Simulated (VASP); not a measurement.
# NaTiO2 (R-3m) in VASP: relaxation of cell and atoms with PBEsol

Aim: the relaxation of cell and atoms of NaTiO2 with PBEsol.

Program: VASP 6.6.1. These are calculated values, not measurements. Logs are shortened: lines on timing, memory, paths and dates and some standing lists are left out, and cuts for length are marked.

## (1) The structure

Symmetry: R-3m, No. 166, trigonal system. The conventional cell has a = 3.013 Å, b = 3.013 Å, c = 16.197 Å, α = 90.00°, β = 90.00°, γ = 120.00°. Around Ti (site symmetry -3m) lie 6 O at 2.07 Å. Na (site symmetry -3m) is surrounded by 6 O at 2.35 Å. O (site symmetry 3m) is surrounded by 3 Ti at 2.07 Å and 3 Na at 2.35 Å.

The cell comes from a database or a generator and needn't be the stable form of this composition.

## (2) Relaxation of cell and atoms, PBEsol

Contents of INCAR:

```
SYSTEM = NaTiO2
PREC     = Accurate       ! precision mode
ENCUT    = 600            ! plane-wave cutoff, eV
EDIFF    = 1E-6           ! SCF threshold, eV
ISMEAR   = -1             ! smearing method
SIGMA    = 0.05           ! smearing width, eV
LREAL    = .False.        ! projectors in reciprocal space
LASPH    = .True.         ! aspherical terms in the spheres
NELM     = 80             ! most SCF steps
ALGO     = Fast           ! electronic algorithm
ISIF     = 3              ! what is computed and relaxed
LWAVE    = .False.        ! write WAVECAR
LCHARG   = .False.        ! write CHGCAR
GGA      = PS             ! functional
IBRION   = 2              ! ionic algorithm
NSW      = 60             ! ionic steps
EDIFFG   = -0.01          ! ionic threshold
KPAR     = 2
```

Contents of KPOINTS:

```
regular mesh
0
Gamma
  8 8 8
  0 0 0
```

Contents of POSCAR:

```
NaTiO2
1.0
    1.5065914500      0.8698309792      5.3990454898
   -1.5065914500      0.8698309792      5.3990454898
    0.0000000000     -1.7396619584      5.3990454898
Ti Na O
1 1 2
Direct
    0.5000000000      0.5000000000      0.5000000000
    0.0000000000      0.0000000000      0.0000000000
    0.2361963900      0.2361963900      0.2361963900
    0.7638036100      0.7638036100      0.7638036100
```

Potentials or basis: VASP PAW PBE potentials, release 64 (Ti_sv, Na_pv, O).

Command:

```bash
$ cat potpaw_PBE.64/Ti_sv/POTCAR potpaw_PBE.64/Na_pv/POTCAR potpaw_PBE.64/O/POTCAR > POTCAR
$ mpirun -np 2 vasp_std > vasp.out
```

OUTCAR:

```text
SYSTEM = NaTiO2
   PREC = Accurate
   ENCUT = 600
   EDIFF = 1E-6
   ISMEAR = -1
   LREAL = .False.
   LASPH = .True.
   NELM = 80
   ISIF = 3
   GGA = PS
   IBRION = 2
   NSW = 60
   EDIFFG = -0.01

 ion  position               nearest neighbor table
   1  0.500  0.500  0.500-   3 2.07   4 2.07   3 2.07   3 2.07   4 2.07   4 2.07
   2  0.000  0.000  0.000-   4 2.35   3 2.35   4 2.35   4 2.35   3 2.35   3 2.35
   3  0.236  0.236  0.236-   1 2.07   1 2.07   1 2.07   2 2.35   2 2.35   2 2.35
   4  0.764  0.764  0.764-   1 2.07   1 2.07   1 2.07   2 2.35   2 2.35   2 2.35

  LATTYP: Found a trigonal (rhomboedric) cell.
 ALAT       =     5.6723994862
 COS(alpha) =     0.8589128780

  Lattice vectors:

 A1 = (   1.5065914500,   0.8698309792,   5.3990454898)
 A2 = (  -1.5065914500,   0.8698309792,   5.3990454898)
 A3 = (   0.0000000000,  -1.7396619584,   5.3990454898)

Analysis of symmetry for initial positions (statically):
=====================================================================
 Subroutine PRICEL returns:
 Original cell was already a primitive cell.

 Routine SETGRP: Setting up the symmetry group for a
 trigonal (rhombohedral) supercell.

 Subroutine GETGRP returns: Found 12 space group operations
 (whereof 12 operations were pure point group operations)
 out of a pool of 12 trial point group operations.

The static configuration has the point symmetry D_3d.

Analysis of symmetry for dynamics (positions and initial velocities):
=====================================================================
 Subroutine PRICEL returns:
 Original cell was already a primitive cell.

 Routine SETGRP: Setting up the symmetry group for a
 trigonal (rhombohedral) supercell.

 Subroutine GETGRP returns: Found 12 space group operations
 (whereof 12 operations were pure point group operations)
 out of a pool of 12 trial point group operations.

The dynamic configuration has the point symmetry D_3d.

 Subroutine INISYM returns: Found 12 space group operations
 (whereof 12 operations are pure point group operations),
 and found     1 'primitive' translations

----------------------------------------------------------------------------------------

                                     Primitive cell

  volume of cell :      42.4520

  direct lattice vectors                    reciprocal lattice vectors
     1.506591450  0.869830979  5.399045490     0.331874975  0.191608106  0.061739308
    -1.506591450  0.869830979  5.399045490    -0.331874975  0.191608106  0.061739308
     0.000000000 -1.739661958  5.399045490     0.000000000 -0.383216212  0.061739308

  length of vectors
     5.672399486  5.672399486  5.672399486     0.388157710  0.388157710  0.388157710

  position of ions in fractional coordinates (direct lattice)
     0.500000000  0.500000000  0.500000000
     0.000000000  0.000000000  0.000000000
     0.236196390  0.236196390  0.236196390
     0.763803610  0.763803610  0.763803610

  ion indices of the primitive-cell ions
   primitive index   ion index
                 1           1
                 2           2
                 3           3
                 4           4

----------------------------------------------------------------------------------------

 KPOINTS: regular mesh

Automatic generation of k-mesh.
 Grid dimensions read from file:
 generate k-points for:    8    8    8

 Generating k-lattice:

  Cartesian coordinates                     Fractional coordinates (reciprocal lattice)
     0.041484372  0.023951013  0.007717414     0.125000000 -0.000000000  0.000000000
    -0.041484372  0.023951013  0.007717414    -0.000000000  0.125000000  0.000000000
     0.000000000 -0.047902027  0.007717414     0.000000000  0.000000000  0.125000000

  Length of vectors
     0.048519714  0.048519714  0.048519714

  Shift w.r.t. Gamma in fractional coordinates (k-lattice)
     0.000000000  0.000000000  0.000000000

 Subroutine IBZKPT returns following result:
 ===========================================

 Found     65 irreducible k-points:

 Following reciprocal coordinates:
            Coordinates               Weight
  0.000000  0.000000  0.000000      1.000000
  0.125000 -0.000000  0.000000      6.000000
  0.250000 -0.000000  0.000000      6.000000
  0.375000 -0.000000  0.000000      6.000000
  0.500000 -0.000000  0.000000      3.000000
  0.125000  0.125000  0.000000      6.000000
[... 16 lines left out ...]
  0.250000  0.125000  0.125000      6.000000
  0.375000  0.125000  0.125000      6.000000
 [... further k-points ...]
   k-points           NKPTS =     65   k-points in BZ     NKDIM =     65   number of bands    NBANDS=     19
   number of dos      NEDOS =    301   number of ions     NIONS =      4
   total plane-waves  NPLWV = 110592
   dimension x,y,z NGX =    48 NGY =   48 NGZ =   48
   dimension x,y,z NGXF=    96 NGYF=   96 NGZF=   96
   ions per type =               1   1   2
   NGX,Y,Z   is equivalent  to a cutoff of  14.07, 14.07, 14.07 a.u.
   NGXF,Y,Z  is equivalent  to a cutoff of  28.14, 28.14, 28.14 a.u.
 SYSTEM =  NaTiO2
   PREC   = accura    normal or accurate (medium, high low for compatibility)
   ISTART =      0    job   : 0-new  1-cont  2-samecut
   ICHARG =      2    charge: 1-file 2-atom 10-const
   ISPIN  =      1    spin polarized calculation?
   LNONCOLLINEAR =      F non collinear calculations
   LSORBIT =      F    spin-orbit coupling
   LASPH  =      T    aspherical Exc in radial PAW
   ENCUT  =  600.0 eV  44.10 Ry    6.64 a.u.  11.33 11.33 11.33*2*pi/ulx,y,z
   NELM   =     80;   NELMIN=  2; NELMDL= -5     # of ELM steps
   EDIFF  = 0.1E-05   stopping-criterion for ELM
   LREAL  =      F    real-space projection
   EDIFFG = -.1E-01   stopping-criterion for IOM
   NSW    =     60    number of steps for IOM
   IBRION =      2    ionic relax: 0-MD 1-quasi-New 2-CG
   NFREE  =      1    steps in history (QN), initial steepest desc. (CG)
   ISIF   =      3    stress and relaxation
   ISYM   =      2    0-nonsym 1-usesym 2-fastsym
   POTIM  = 0.5000    time-step for ionic-motion
   TEBEG  =    0.0;   TEEND  =   0.0 temperature during run
   PSTRESS=    0.0 pullay stress
   NELECT =      31.0000    total number of electrons
   NUPDOWN=      -1.0000    fix difference up-down
   EMIN   =  10.00;   EMAX   =-10.00  energy-range for DOS
   EFERMI =   0.00;   METHOD = LEGACY
   ISMEAR =    -1;   SIGMA  =   0.05  broadening in eV -4-tet -1-fermi 0-gaus
   EFERMI_NEDOS =   21; number of points for ismear=-14 and -15
   IALGO  =     68    algorithm
   IMIX   =      4    mixing-type and parameters
     AMIX     =   0.40;   BMIX     =  1.00
     AMIX_MAG =   1.60;   BMIX_MAG =  1.00
  volume/ion in A,a.u.               =      10.61        71.62
  Fermi-wavevector in a.u.,A,eV,Ry     =   1.474221  2.785873 29.569908  2.173327
  Thomas-Fermi vector in A             =   2.589019
   LORBIT       =      0    0 simple, 1 ext, 2 COOP (PROOUT), +10 PAW based schemes
   GGA     = PS    functional components
   LHFCALC =     F    Hartree Fock is set to
   AEXX    =    0.0000 exact exchange contribution
   IVDW    =     0    specifies the selected vdW correction
   LEPSILON=     F    determine dielectric tensor
   LRPA    =     F    only Hartree local field effects (RPA)
 conjugate gradient relaxation of ions
 non-spin polarized calculation
 RMM-DIIS sequential band-by-band and
  energy-cutoff  :      600.00
  volume of cell :       42.45
 maximum number of plane-waves:      1440
 NGX is ok and might be reduce to    48
   NGX = 23   NGY = 23   NGZ = 23

--------------------------------------- Ionic step        1  -------------------------------------------

 number of electron      30.9999999 magnetization

 Free energy of the ion-electron system (eV)
  ---------------------------------------------------
  ext. energy  EPLUGINS =         0.00000000
  ---------------------------------------------------
  free energy    TOTEN  =       -30.23562756 eV

  energy without entropy =      -30.21773007  energy(sigma->0) =      -30.22667881

------------------------ aborting loop because EDIFF is reached ----------------------------------------

  FORCE on cell =-STRESS in cart. coord.  units (eV):
  Direction    XX          YY          ZZ          XY          YZ          ZX
  --------------------------------------------------------------------------------------
  -------------------------------------------------------------------------------------
  Total       -1.5894170     -1.5894170      0.3124449     -0.0000000      0.0000000      0.0000000
  in kB      -59.9859886    -59.9859886     11.7919427     -0.0000000      0.0000000      0.0000000
  external PRESSURE =     -36.0600115 kB  Pullay stress =       0.0000000 kB
[... 213 lines left out ...]
  energy  without entropy=      -30.2554275059  energy(sigma->0) =      -30.26272863

--------------------------------------- Ionic step        7  -------------------------------------------

 number of electron      31.0000004 magnetization

 Free energy of the ion-electron system (eV)
  ---------------------------------------------------
  ext. energy  EPLUGINS =         0.00000000
  ---------------------------------------------------
  free energy    TOTEN  =       -30.27007713 eV

  energy without entropy =      -30.25545330  energy(sigma->0) =      -30.26276521

 E-fermi :   7.4589     XC(G=0): -11.5183

 val. band max:        7.4355002431   @ k =   0.5000   0.3750   0.1250
 cond. band min:       7.5061610675   @ k =   0.3750   0.2500   0.0000
 fundamental gap:      0.0706608244
 Fermi energy:         7.4589297208

 k-point     1 :       0.0000    0.0000    0.0000
  band No.  band energies     occupation
      1     -50.5438      2.00000
      2     -26.9300      2.00000
      3     -26.7007      2.00000
      4     -26.7007      2.00000
      5     -16.9014      2.00000
      6     -16.7384      2.00000
[... 11 lines left out ...]
     18       8.1574      0.00000
     19       9.6667      0.00000
[... 489 lines left out ...]
      3     -26.8497      2.00000
      4     -26.7615      2.00000
      5     -16.9044      2.00000
      6     -16.8435      2.00000
[... 11 lines left out ...]
     18       8.7373      0.00000
     19       9.7335      0.00000

 [... further k-points ...]

------------------------ aborting loop because EDIFF is reached ----------------------------------------

  FORCE on cell =-STRESS in cart. coord.  units (eV):
  Direction    XX          YY          ZZ          XY          YZ          ZX
  --------------------------------------------------------------------------------------
  -------------------------------------------------------------------------------------
  Total        0.0001688      0.0001688      0.0144636     -0.0000000      0.0000000      0.0000000
  in kB        0.0065291      0.0065291      0.5593829     -0.0000000      0.0000000      0.0000000
  external PRESSURE =       0.1908137 kB  Pullay stress =       0.0000000 kB
[... 19 lines left out ...]
  FREE ENERGIE OF THE ION-ELECTRON SYSTEM (eV)
  ---------------------------------------------------
  free  energy   TOTEN  =       -30.2700771261 eV

  energy  without entropy=      -30.2554533010  energy(sigma->0) =      -30.26276521

 reached required accuracy - stopping structural energy minimisation
```

Run time: 17 min. Hardware: 2 MPI ranks of Intel Xeon Platinum 8488C (Sapphire Rapids), shared host; peak memory 0.39 GiB.

Results:

| Property | Result |
| --- | --- |
| Free energy | -30.2701 eV |
| Relaxed volume | 10.36 Å³/atom |
| Relaxed cell | a = 5.742 Å, b = 5.742 Å, c = 5.742 Å, α = 29.81°, β = 29.81°, γ = 29.81° |
| Space group after relaxing (to 0.05 Å) | R-3m (No. 166) |
| Energy gained by relaxing | 8.6 meV/atom |
| Ionic steps | 7 |
| Pressure after relaxing | 0.0 GPa |
| Largest force after relaxing | 0.005 eV/Å |
| Band gap on the k mesh | none (metal or under the smearing width) |

Forces in eV/Å, atoms in the order of the input:
```
Ti   0.000  0.000  0.000
Na   0.000  0.000  0.000
O    0.000  0.000 -0.005
O    0.000  0.000  0.005
```

Step by step:
```csv
step,energy change (eV),largest force (eV/Å),pressure (GPa),volume (Å³)
1,0.0000,0.0034,-3.61,42.45
2,-0.0266,0.2732,2.34,40.99
3,-0.0272,0.2325,1.51,41.19
4,-0.0341,0.0822,-0.19,41.37
5,-0.0343,0.0362,0.13,41.34
6,-0.0344,0.0179,0.08,41.39
7,-0.0344,0.0049,0.02,41.43
```

Final structure:
```
Ti Na O
1.0
     1.47690    0.85269    5.48256
    -1.47690    0.85269    5.48256
     0.00000   -1.70538    5.48256
Ti Na O
1 1 2
Direct
  0.50000 0.50000 0.50000
  0.00000 0.00000 0.00000
  0.23662 0.23662 0.23662
  0.76338 0.76338 0.76338
```

Caveat: the PAW data sets were made with another functional, which shifts forces and pressure a little; an odd number of electrons without spin polarisation forces a metal; a magnetic or distorted state may lie lower; semilocal functionals often make such compounds metallic where correlation or magnetic order opens a gap, which also shifts bond lengths.
